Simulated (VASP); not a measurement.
# CuSn (P6_3/mmc) in VASP: notebook

CuSn is run at these levels: r2SCAN; tasks: single point.

Program: VASP 6.6.1. These are calculated values, not measurements. Logs are shortened: lines on timing, memory, paths and dates and some standing lists are left out, and cuts for length are marked.

## (1) The cell of the first run

Symmetry: P6_3/mmc, No. 194, hexagonal system. The conventional cell has a = 4.190 Å, b = 4.190 Å, c = 5.086 Å, α = 90.00°, β = 90.00°, γ = 120.00°. Cu (site symmetry -3m) has 2 Cu at 2.54 Å and 6 Sn at 2.73 Å within 3.4 Å. Within 3.6 Å of Sn (site symmetry -6m2) lie 6 Cu at 2.73 Å and 6 Sn at 3.51 Å.

## (2) Single point, r2SCAN

Contents of POSCAR:

```
CuSn
1.0
    4.1900015407      0.0000000000      0.0000000000
   -2.0950007704      3.6286477762      0.0000000000
    0.0000000000      0.0000000000      5.0860000000
Cu Sn
2 2
Direct
    0.0000000000      0.0000000000      0.0000000000
    0.0000000000      0.0000000000      0.5000000000
    0.3333333333      0.6666666667      0.2500000000
    0.6666666667      0.3333333333      0.7500000000
```

Contents of INCAR.step1:

```
SYSTEM = CuSn
ALGO = Normal
EDIFF = 1E-4
ENCUT = 520
GGA = PE
ISMEAR = 0
LASPH = .TRUE.
LCHARG = .FALSE.
LREAL = .FALSE.
LWAVE = .TRUE.
NBANDS = 33
NELM = 60
PREC = Accurate
SIGMA = 0.1
```

Contents of INCAR.step2:

```
SYSTEM = CuSn
ALGO = Normal
EDIFF = 1E-6
ENCUT = 520
ISIF = 2
ISMEAR = 0
ISTART = 1
LASPH = .TRUE.
LCHARG = .TRUE.
LELF = .TRUE.
LMIXTAU = .TRUE.
LREAL = .FALSE.
LVHAR = .TRUE.
LWAVE = .FALSE.
METAGGA = R2SCAN
NBANDS = 33
NELM = 60
PREC = Accurate
SIGMA = 0.1
```

Contents of KPOINTS:

```
k-points
0
G
  6 6 4
  0 0 0
```

Potentials or basis: VASP PAW PBE potentials, release 64 (Cu, Sn_d).

Launch:

```bash
> cat potpaw_PBE.64/Cu/POTCAR potpaw_PBE.64/Sn_d/POTCAR > POTCAR
> cp INCAR.step1 INCAR
> mpirun -np 1 vasp_std > vasp.out
> cp INCAR.step2 INCAR
> mpirun -np 1 vasp_std > vasp.out
```

OUTCAR:

```text
SYSTEM = CuSn
   EDIFF = 1E-6
   ENCUT = 520
   ISIF = 2
   ISMEAR = 0
   ISTART = 1
   LASPH = .TRUE.
   LREAL = .FALSE.
   METAGGA = R2SCAN
   NELM = 60
   PREC = Accurate

 ion  position               nearest neighbor table
   1  0.000  0.000  0.000-   2 2.54   2 2.54   4 2.73   3 2.73   4 2.73   3 2.73   4 2.73   3 2.73

   2  0.000  0.000  0.500-   1 2.54   1 2.54   4 2.73   3 2.73   4 2.73   3 2.73   4 2.73   3 2.73

   3  0.333  0.667  0.250-   1 2.73   2 2.73   1 2.73   2 2.73   1 2.73   2 2.73   4 3.51   4 3.51
                             4 3.51   4 3.51   4 3.51   4 3.51
   4  0.667  0.333  0.750-   1 2.73   2 2.73   1 2.73   2 2.73   1 2.73   2 2.73   3 3.51   3 3.51
                             3 3.51   3 3.51   3 3.51   3 3.51

  LATTYP: Found a hexagonal cell.
 ALAT       =     4.1900015407
 C/A-ratio  =     1.2138420358

  Lattice vectors:

 A1 = (   4.1900015407,   0.0000000000,   0.0000000000)
 A2 = (  -2.0950007704,   3.6286477762,   0.0000000000)
 A3 = (   0.0000000000,   0.0000000000,   5.0860000000)

Analysis of symmetry for initial positions (statically):
=====================================================================
 Subroutine PRICEL returns:
 Original cell was already a primitive cell.

 Routine SETGRP: Setting up the symmetry group for a
 hexagonal supercell.

 Subroutine GETGRP returns: Found 24 space group operations
 (whereof 12 operations were pure point group operations)
 out of a pool of 24 trial point group operations.

The static configuration has the point symmetry D_3d.
 The point group associated with its full space group is D_6h.

Analysis of symmetry for dynamics (positions and initial velocities):
=====================================================================
 Subroutine PRICEL returns:
 Original cell was already a primitive cell.

 Routine SETGRP: Setting up the symmetry group for a
 hexagonal supercell.

 Subroutine GETGRP returns: Found 24 space group operations
 (whereof 12 operations were pure point group operations)
 out of a pool of 24 trial point group operations.

The dynamic configuration has the point symmetry D_3d.
 The point group associated with its full space group is D_6h.

 Subroutine INISYM returns: Found 24 space group operations
 (whereof 12 operations are pure point group operations),
 and found     1 'primitive' translations

----------------------------------------------------------------------------------------

                                     Primitive cell

  volume of cell :      77.3277

  direct lattice vectors                    reciprocal lattice vectors
     4.190001541  0.000000000  0.000000000     0.238663397  0.137792376  0.000000000
    -2.095000770  3.628647776  0.000000000     0.000000000  0.275584753  0.000000000
     0.000000000  0.000000000  5.086000000     0.000000000  0.000000000  0.196618168

  length of vectors
     4.190001541  4.190001541  5.086000000     0.275584753  0.275584753  0.196618168

  position of ions in fractional coordinates (direct lattice)
     0.000000000  0.000000000  0.000000000
     0.000000000  0.000000000  0.500000000
     0.333333333  0.666666667  0.250000000
     0.666666667  0.333333333  0.750000000

  ion indices of the primitive-cell ions
   primitive index   ion index
                 1           1
                 2           2
                 3           3
                 4           4

----------------------------------------------------------------------------------------

 KPOINTS: k-points

Automatic generation of k-mesh.
 Grid dimensions read from file:
 generate k-points for:    6    6    4

 Generating k-lattice:

  Cartesian coordinates                     Fractional coordinates (reciprocal lattice)
     0.039777233  0.022965396  0.000000000     0.166666667 -0.000000000  0.000000000
     0.000000000  0.045930792  0.000000000     0.000000000  0.166666667  0.000000000
     0.000000000  0.000000000  0.049154542     0.000000000  0.000000000  0.250000000

  Length of vectors
     0.045930792  0.045930792  0.049154542

  Shift w.r.t. Gamma in fractional coordinates (k-lattice)
     0.000000000  0.000000000  0.000000000

 Subroutine IBZKPT returns following result:
 ===========================================

 Found     21 irreducible k-points:

 Following reciprocal coordinates:
            Coordinates               Weight
  0.000000  0.000000  0.000000      1.000000
  0.166667  0.000000  0.000000      6.000000
  0.333333  0.000000  0.000000      6.000000
  0.500000  0.000000  0.000000      3.000000
  0.166667  0.166667  0.000000      6.000000
  0.333333  0.166667  0.000000     12.000000
[... 13 lines left out ...]
  0.333333  0.166667  0.500000     12.000000
  0.333333  0.333333  0.500000      2.000000
   k-points           NKPTS =     21   k-points in BZ     NKDIM =     21   number of bands    NBANDS=     33
   number of dos      NEDOS =    301   number of ions     NIONS =      4
   total plane-waves  NPLWV =  40960
   dimension x,y,z NGX =    32 NGY =   32 NGZ =   40
   dimension x,y,z NGXF=    64 NGYF=   64 NGZF=   80
   ions per type =               2   2
   NGX,Y,Z   is equivalent  to a cutoff of  12.70, 12.70, 13.07 a.u.
   NGXF,Y,Z  is equivalent  to a cutoff of  25.39, 25.39, 26.15 a.u.
 SYSTEM =  CuSn
   PREC   = accura    normal or accurate (medium, high low for compatibility)
   ISTART =      1    job   : 0-new  1-cont  2-samecut
   ICHARG =      0    charge: 1-file 2-atom 10-const
   ISPIN  =      1    spin polarized calculation?
   LNONCOLLINEAR =      F non collinear calculations
   LSORBIT =      F    spin-orbit coupling
   LASPH  =      T    aspherical Exc in radial PAW
   ENCUT  =  520.0 eV  38.22 Ry    6.18 a.u.   7.79  7.79  9.46*2*pi/ulx,y,z
   NELM   =     60;   NELMIN=  2; NELMDL=  0     # of ELM steps
   EDIFF  = 0.1E-05   stopping-criterion for ELM
   LREAL  =      F    real-space projection
   EDIFFG = 0.1E-04   stopping-criterion for IOM
   NSW    =      0    number of steps for IOM
   IBRION =     -1    ionic relax: 0-MD 1-quasi-New 2-CG
   NFREE  =      0    steps in history (QN), initial steepest desc. (CG)
   ISIF   =      2    stress and relaxation
   ISYM   =      2    0-nonsym 1-usesym 2-fastsym
   POTIM  = 0.5000    time-step for ionic-motion
   TEBEG  =    0.0;   TEEND  =   0.0 temperature during run
   PSTRESS=    0.0 pullay stress
   NELECT =      50.0000    total number of electrons
   NUPDOWN=      -1.0000    fix difference up-down
   EMIN   =  10.00;   EMAX   =-10.00  energy-range for DOS
   EFERMI =   0.00;   METHOD = LEGACY
   ISMEAR =     0;   SIGMA  =   0.10  broadening in eV -4-tet -1-fermi 0-gaus
   EFERMI_NEDOS =   21; number of points for ismear=-14 and -15
   IALGO  =     38    algorithm
   IMIX   =      4    mixing-type and parameters
     AMIX     =   0.40;   BMIX     =  1.00
     AMIX_MAG =   1.60;   BMIX_MAG =  1.00
  volume/ion in A,a.u.               =      19.33       130.46
  Fermi-wavevector in a.u.,A,eV,Ry     =   1.415641  2.675173 27.266601  2.004039
  Thomas-Fermi vector in A             =   2.537058
   LORBIT       =      0    0 simple, 1 ext, 2 COOP (PROOUT), +10 PAW based schemes
   METAGGA = R2SCAN    functional components
   LHFCALC =     F    Hartree Fock is set to
   AEXX    =    0.0000 exact exchange contribution
   IVDW    =     0    specifies the selected vdW correction
   LEPSILON=     F    determine dielectric tensor
   LRPA    =     F    only Hartree local field effects (RPA)
 non-spin polarized calculation
 Gauss-broadening in eV      SIGMA  =   0.10
  energy-cutoff  :      520.00
  volume of cell :       77.33
 maximum number of plane-waves:      2101
 NGX is ok and might be reduce to    32
   NGX = 15   NGY = 15   NGZ = 19

 number of electron      49.9999984 magnetization

 Free energy of the ion-electron system (eV)
  ---------------------------------------------------
  ext. energy  EPLUGINS =         0.00000000
  ---------------------------------------------------
  free energy    TOTEN  =       -70.99464889 eV

  energy without entropy =      -70.97869528  energy(sigma->0) =      -70.98667209

 E-fermi :   7.9890     XC(G=0): -11.9960

 val. band max:        7.9349912602   @ k =   0.1667   0.1667   0.2500
 cond. band min:       8.0121911989   @ k =   0.3333   0.0000   0.0000
 fundamental gap:      0.0771999387
 Fermi energy:         7.9889561098

 k-point     1 :       0.0000    0.0000    0.0000
  band No.  band energies     occupation
      1     -14.2345      2.00000
      2     -14.2345      2.00000
      3     -14.1994      2.00000
      4     -14.1671      2.00000
      5     -14.1671      2.00000
      6     -14.1612      2.00000
[... 25 lines left out ...]
     32      15.5108      0.00000
     33      15.7282      0.00000

 k-point     2 :       0.1667    0.0000    0.0000
  band No.  band energies     occupation
      1     -14.2391      2.00000
      2     -14.2318      2.00000
      3     -14.2002      2.00000
      4     -14.1772      2.00000
      5     -14.1647      2.00000
      6     -14.1543      2.00000
[... 25 lines left out ...]
     32      14.9875      0.00000
     33      15.0423      0.00000

 k-point     3 :       0.3333    0.0000    0.0000
  band No.  band energies     occupation
      1     -14.2475      2.00000
      2     -14.2297      2.00000
      3     -14.2098      2.00000
      4     -14.1756      2.00000
      5     -14.1570      2.00000
      6     -14.1482      2.00000
[... 25 lines left out ...]
     32      14.3911      0.00000
     33      16.6681      0.00000

 k-point     4 :       0.5000    0.0000    0.0000
  band No.  band energies     occupation
      1     -14.2514      2.00000
      2     -14.2307      2.00000
      3     -14.2161      2.00000
      4     -14.1705      2.00000
      5     -14.1527      2.00000
      6     -14.1520      2.00000
[... 565 lines left out ...]
     32      14.7674      0.00000
     33      18.0878      0.00000

 k-point    20 :       0.3333    0.1667    0.5000
  band No.  band energies     occupation
      1     -14.2105      2.00000
      2     -14.2105      2.00000
      3     -14.1945      2.00000
      4     -14.1945      2.00000
      5     -14.1645      2.00000
      6     -14.1645      2.00000
[... 25 lines left out ...]
     32      16.8321      0.00000
     33      17.2302      0.00000

 k-point    21 :       0.3333    0.3333    0.5000
  band No.  band energies     occupation
      1     -14.2085      2.00000
      2     -14.2085      2.00000
      3     -14.1911      2.00000
      4     -14.1911      2.00000
      5     -14.1529      2.00000
      6     -14.1529      2.00000
[... 25 lines left out ...]
     32      16.3001      0.00000
     33      16.9162      0.00000

------------------------ aborting loop because EDIFF is reached ----------------------------------------

  FORCE on cell =-STRESS in cart. coord.  units (eV):
  Direction    XX          YY          ZZ          XY          YZ          ZX
  --------------------------------------------------------------------------------------
  -------------------------------------------------------------------------------------
  Total       -1.3914732     -1.3914732     -1.0030869      0.0000000      0.0000000      0.0000000
  in kB      -28.8303603    -28.8303603    -20.7832654      0.0000000      0.0000000      0.0000000
  external PRESSURE =     -26.1479954 kB  Pullay stress =       0.0000000 kB

 VOLUME and BASIS-vectors are now :
 -----------------------------------------------------------------------------
  energy-cutoff  :      520.00
  volume of cell :       77.33
      direct lattice vectors                 reciprocal lattice vectors
     4.190001541  0.000000000  0.000000000     0.238663397  0.137792376  0.000000000
    -2.095000770  3.628647776  0.000000000     0.000000000  0.275584753  0.000000000
     0.000000000  0.000000000  5.086000000     0.000000000  0.000000000  0.196618168

 POSITION                                       TOTAL-FORCE (eV/Angst)
 -----------------------------------------------------------------------------------
      0.00000      0.00000      0.00000        -0.000000     -0.000000      0.000000
      0.00000      0.00000      2.54300        -0.000000     -0.000000      0.000000
     -0.00000      2.41910      1.27150         0.000000     -0.000000     -0.000000
      2.09500      1.20955      3.81450        -0.000000      0.000000     -0.000000
 -----------------------------------------------------------------------------------
    total drift:                                0.000000     -0.000000      0.000000

  FREE ENERGIE OF THE ION-ELECTRON SYSTEM (eV)
  ---------------------------------------------------
  free  energy   TOTEN  =       -70.9946488935 eV

  energy  without entropy=      -70.9786952848  energy(sigma->0) =      -70.98667209
```

Wall time 2.2 min (1 thread of Intel Xeon 6975P-C, shared host); peak memory 0.23 GiB.

Results:

- Free energy: -70.9946 eV
- Pressure: -2.6 GPa
- Band gap on the k mesh: zero (band 25 reaches 10.15 eV, above the bottom of band 26 at 5.45 eV)

Levels at points of the mesh, in eV from the Fermi level:
| k point | band 23 | band 24 | band 25 | band 26 | band 27 | band 28 |
| --- | --- | --- | --- | --- | --- | --- |
| (0.00, 0.00, 0.00) | -1.52 | 1.02 | 1.02 | 2.16 | 2.16 | 3.64 |
| (0.50, 0.00, 0.00) | -2.23 | -1.84 | -1.77 | -1.19 | 0.78 | 3.26 |
| (0.00, 0.00, 0.50) | 1.82 | 1.82 | 2.16 | 2.16 | 2.16 | 2.16 |
| (0.50, 0.00, 0.50) | -3.18 | -3.18 | 0.16 | 0.16 | 1.65 | 1.65 |

Caveat: the PAW data sets were made with another functional, which shifts forces and pressure a little; spin-orbit coupling is left out, which moves the levels of the heavy elements.

(Part 1 of 2 ends here.)
